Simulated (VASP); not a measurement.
# CaZn3 (Pm-3m) in VASP: single point with PBEsol

Aim: the single point of CaZn3 with PBEsol.

All numbers are computed with VASP 6.6.1; they aren't measurements. Logs are shortened: lines on timing, memory, paths and dates and some standing lists are left out, and cuts for length are marked.

## Step 1: The cell of the first run

The structure is cubic, space group Pm-3m (No. 221). Conventional cell: a = 4.402 Å, b = 4.402 Å, c = 4.402 Å, α = 90.00°, β = 90.00°, γ = 90.00°. Ca (site symmetry m-3m) has 12 Zn at 3.11 Å within 4.1 Å. Zn (site symmetry 4/mmm) has 4 Ca at 3.11 Å and 8 Zn at 3.11 Å within 4.1 Å.

## Step 2: Single point, PBEsol (strained)

INCAR

```
PREC = Accurate ; ENCUT = 520
EDIFF = 1E-6 ; ISMEAR = 0
SIGMA = 0.1 ; LREAL = False
LASPH = True ; NELM = 100
ALGO = Fast ; ISIF = 2
LWAVE = False ; LCHARG = False
GGA = PS ; NBANDS = 31
```

KPOINTS

```
regular mesh
0
Gamma
  10 10 10
```

POSCAR

```
CaZn3
1.0
    4.4017658678      0.0000000000      0.0000000000
    0.0000000000      4.4017658678      0.0000000000
    0.0000000000      0.0000000000      4.4017658678
Ca Zn
1 3
Direct
    0.0000000000      0.0000000000      0.0000000000
    0.5000000000      0.5000000000      0.0000000000
    0.5000000000      0.0000000000      0.5000000000
    0.0000000000      0.5000000000      0.5000000000
```

Potentials or basis: VASP PAW PBE potentials, release 64 (Ca_sv, Zn).

Command:

```
$ cat potpaw_PBE.64/Ca_sv/POTCAR potpaw_PBE.64/Zn/POTCAR > POTCAR
$ mpirun -np 1 vasp_std > vasp.out
```

OUTCAR:

```text
PREC = Accurate
   ENCUT = 520
   EDIFF = 1E-6
   ISMEAR = 0
   LREAL = False
   LASPH = True
   NELM = 100
   ISIF = 2
   GGA = PS

 ion  position               nearest neighbor table
   1  0.000  0.000  0.000-
   2  0.500  0.500  0.000-
   3  0.500  0.000  0.500-
   4  0.000  0.500  0.500-

  LATTYP: Found a simple cubic cell.
 ALAT       =     4.4017658678

  Lattice vectors:

 A1 = (   4.4017658678,   0.0000000000,   0.0000000000)
 A2 = (   0.0000000000,   4.4017658678,   0.0000000000)
 A3 = (   0.0000000000,   0.0000000000,   4.4017658678)

Analysis of symmetry for initial positions (statically):
=====================================================================
 Subroutine PRICEL returns:
 Original cell was already a primitive cell.

 Routine SETGRP: Setting up the symmetry group for a
 simple cubic supercell.

 Subroutine GETGRP returns: Found 48 space group operations
 (whereof 48 operations were pure point group operations)
 out of a pool of 48 trial point group operations.

The static configuration has the point symmetry O_h .

Analysis of symmetry for dynamics (positions and initial velocities):
=====================================================================
 Subroutine PRICEL returns:
 Original cell was already a primitive cell.

 Routine SETGRP: Setting up the symmetry group for a
 simple cubic supercell.

 Subroutine GETGRP returns: Found 48 space group operations
 (whereof 48 operations were pure point group operations)
 out of a pool of 48 trial point group operations.

The dynamic configuration has the point symmetry O_h .

 Subroutine INISYM returns: Found 48 space group operations
 (whereof 48 operations are pure point group operations),
 and found     1 'primitive' translations

----------------------------------------------------------------------------------------

                                     Primitive cell

  volume of cell :      85.2866

  direct lattice vectors                    reciprocal lattice vectors
     4.401765868  0.000000000  0.000000000     0.227181552  0.000000000  0.000000000
[... 84 lines left out ...]
   ISPIN  =      1    spin polarized calculation?
   LNONCOLLINEAR =      F non collinear calculations
   LSORBIT =      F    spin-orbit coupling
   LASPH  =      T    aspherical Exc in radial PAW
   ENCUT  =  520.0 eV  38.22 Ry    6.18 a.u.   8.18  8.18  8.18*2*pi/ulx,y,z
   NELM   =    100;   NELMIN=  2; NELMDL= -5     # of ELM steps
   EDIFF  = 0.1E-05   stopping-criterion for ELM
   LREAL  =      F    real-space projection
   EDIFFG = 0.1E-04   stopping-criterion for IOM
   NSW    =      0    number of steps for IOM
   IBRION =     -1    ionic relax: 0-MD 1-quasi-New 2-CG
   NFREE  =      0    steps in history (QN), initial steepest desc. (CG)
   ISIF   =      2    stress and relaxation
   ISYM   =      2    0-nonsym 1-usesym 2-fastsym
   POTIM  = 0.5000    time-step for ionic-motion
   TEBEG  =    0.0;   TEEND  =   0.0 temperature during run
   PSTRESS=    0.0 pullay stress
   NELECT =      46.0000    total number of electrons
   NUPDOWN=      -1.0000    fix difference up-down
   EMIN   =  10.00;   EMAX   =-10.00  energy-range for DOS
   EFERMI =   0.00;   METHOD = LEGACY
   ISMEAR =     0;   SIGMA  =   0.10  broadening in eV -4-tet -1-fermi 0-gaus
   EFERMI_NEDOS =   21; number of points for ismear=-14 and -15
   IALGO  =     68    algorithm
   IMIX   =      4    mixing-type and parameters
     AMIX     =   0.40;   BMIX     =  1.00
     AMIX_MAG =   1.60;   BMIX_MAG =  1.00
  volume/ion in A,a.u.               =      21.32       143.89
  Fermi-wavevector in a.u.,A,eV,Ry     =   1.332602  2.518253 24.161613  1.775828
  Thomas-Fermi vector in A             =   2.461524
   LORBIT       =      0    0 simple, 1 ext, 2 COOP (PROOUT), +10 PAW based schemes
   GGA     = PS    functional components
   LHFCALC =     F    Hartree Fock is set to
   AEXX    =    0.0000 exact exchange contribution
   IVDW    =     0    specifies the selected vdW correction
   LEPSILON=     F    determine dielectric tensor
   LRPA    =     F    only Hartree local field effects (RPA)
 non-spin polarized calculation
 RMM-DIIS sequential band-by-band and
 Gauss-broadening in eV      SIGMA  =   0.10
  energy-cutoff  :      520.00
  volume of cell :       85.29
 maximum number of plane-waves:      2320
 NGX is ok and might be reduce to    36
   NGX = 17   NGY = 17   NGZ = 17

 number of electron      45.9999978 magnetization

 Free energy of the ion-electron system (eV)
  ---------------------------------------------------
  ext. energy  EPLUGINS =         0.00000000
  ---------------------------------------------------
  free energy    TOTEN  =        -6.99097027 eV

  energy without entropy =       -6.98346502  energy(sigma->0) =       -6.98721764

 E-fermi :   2.0423     XC(G=0): -10.1153

 val. band max:        2.0378241578   @ k =   0.5000   0.2000   0.1000
 cond. band min:       2.0514125221   @ k =   0.4000   0.4000   0.3000
 fundamental gap:      0.0135883644
 Fermi energy:         2.0423035254

 k-point     1 :       0.0000    0.0000    0.0000
  band No.  band energies     occupation
      1     -38.6015      2.00000
      2     -19.7265      2.00000
      3     -19.7265      2.00000
      4     -19.7265      2.00000
      5      -5.5739      2.00000
      6      -5.1882      2.00000
[... 805 lines left out ...]
     30       7.2236      0.00000
     31       7.7440      0.00000

 [... further k-points ...]

------------------------ aborting loop because EDIFF is reached ----------------------------------------

  FORCE on cell =-STRESS in cart. coord.  units (eV):
  Direction    XX          YY          ZZ          XY          YZ          ZX
  --------------------------------------------------------------------------------------
  -------------------------------------------------------------------------------------
  Total       -2.2634003     -2.2634003     -2.2634003      0.0000000      0.0000000     -0.0000000
  in kB      -42.5197920    -42.5197920    -42.5197920      0.0000000      0.0000000     -0.0000000
  external PRESSURE =     -42.5197920 kB  Pullay stress =       0.0000000 kB

 VOLUME and BASIS-vectors are now :
 -----------------------------------------------------------------------------
  energy-cutoff  :      520.00
  volume of cell :       85.29
      direct lattice vectors                 reciprocal lattice vectors
     4.401765868  0.000000000  0.000000000     0.227181552  0.000000000  0.000000000
     0.000000000  4.401765868  0.000000000     0.000000000  0.227181552  0.000000000
     0.000000000  0.000000000  4.401765868     0.000000000  0.000000000  0.227181552

 POSITION                                       TOTAL-FORCE (eV/Angst)
 -----------------------------------------------------------------------------------
      0.00000      0.00000      0.00000         0.000000      0.000000      0.000000
      2.20088      2.20088      0.00000         0.000000      0.000000      0.000000
      2.20088      0.00000      2.20088         0.000000      0.000000      0.000000
      0.00000      2.20088      2.20088         0.000000      0.000000      0.000000
 -----------------------------------------------------------------------------------
    total drift:                                0.000000      0.000000      0.000000

  FREE ENERGIE OF THE ION-ELECTRON SYSTEM (eV)
  ---------------------------------------------------
  free  energy   TOTEN  =        -6.9909702667 eV

  energy  without entropy=       -6.9834650178  energy(sigma->0) =       -6.98721764
```

Wall time 3.2 min (1 thread of Intel Xeon Platinum 8488C (Sapphire Rapids), shared host); peak memory 0.29 GiB.

What came out:

```
Free energy            : -6.9910 eV
Pressure               : -4.3 GPa
Band gap on the k mesh : zero (bands 23 and 24 overlap by 1.76 eV)
```

Levels at points of the mesh, in eV from the Fermi level:
| k point | band 21 | band 22 | band 23 | band 24 | band 25 | band 26 |
| --- | --- | --- | --- | --- | --- | --- |
| (0.00, 0.00, 0.00) | -0.71 | -0.71 | 0.25 | 0.25 | 0.25 | 3.74 |
| (0.50, 0.00, 0.00) | -5.16 | 0.55 | 0.55 | 0.79 | 1.01 | 3.22 |
| (0.50, 0.50, 0.00) | -3.54 | -3.54 | -2.13 | 1.60 | 1.60 | 3.42 |
| (0.50, 0.50, 0.50) | -2.68 | -2.68 | -1.76 | -0.93 | -0.93 | -0.93 |

Caveat: the cell differs from its parent crystal (strained); the cell stands under tension; the PAW data sets were made with another functional, which shifts forces and pressure a little.
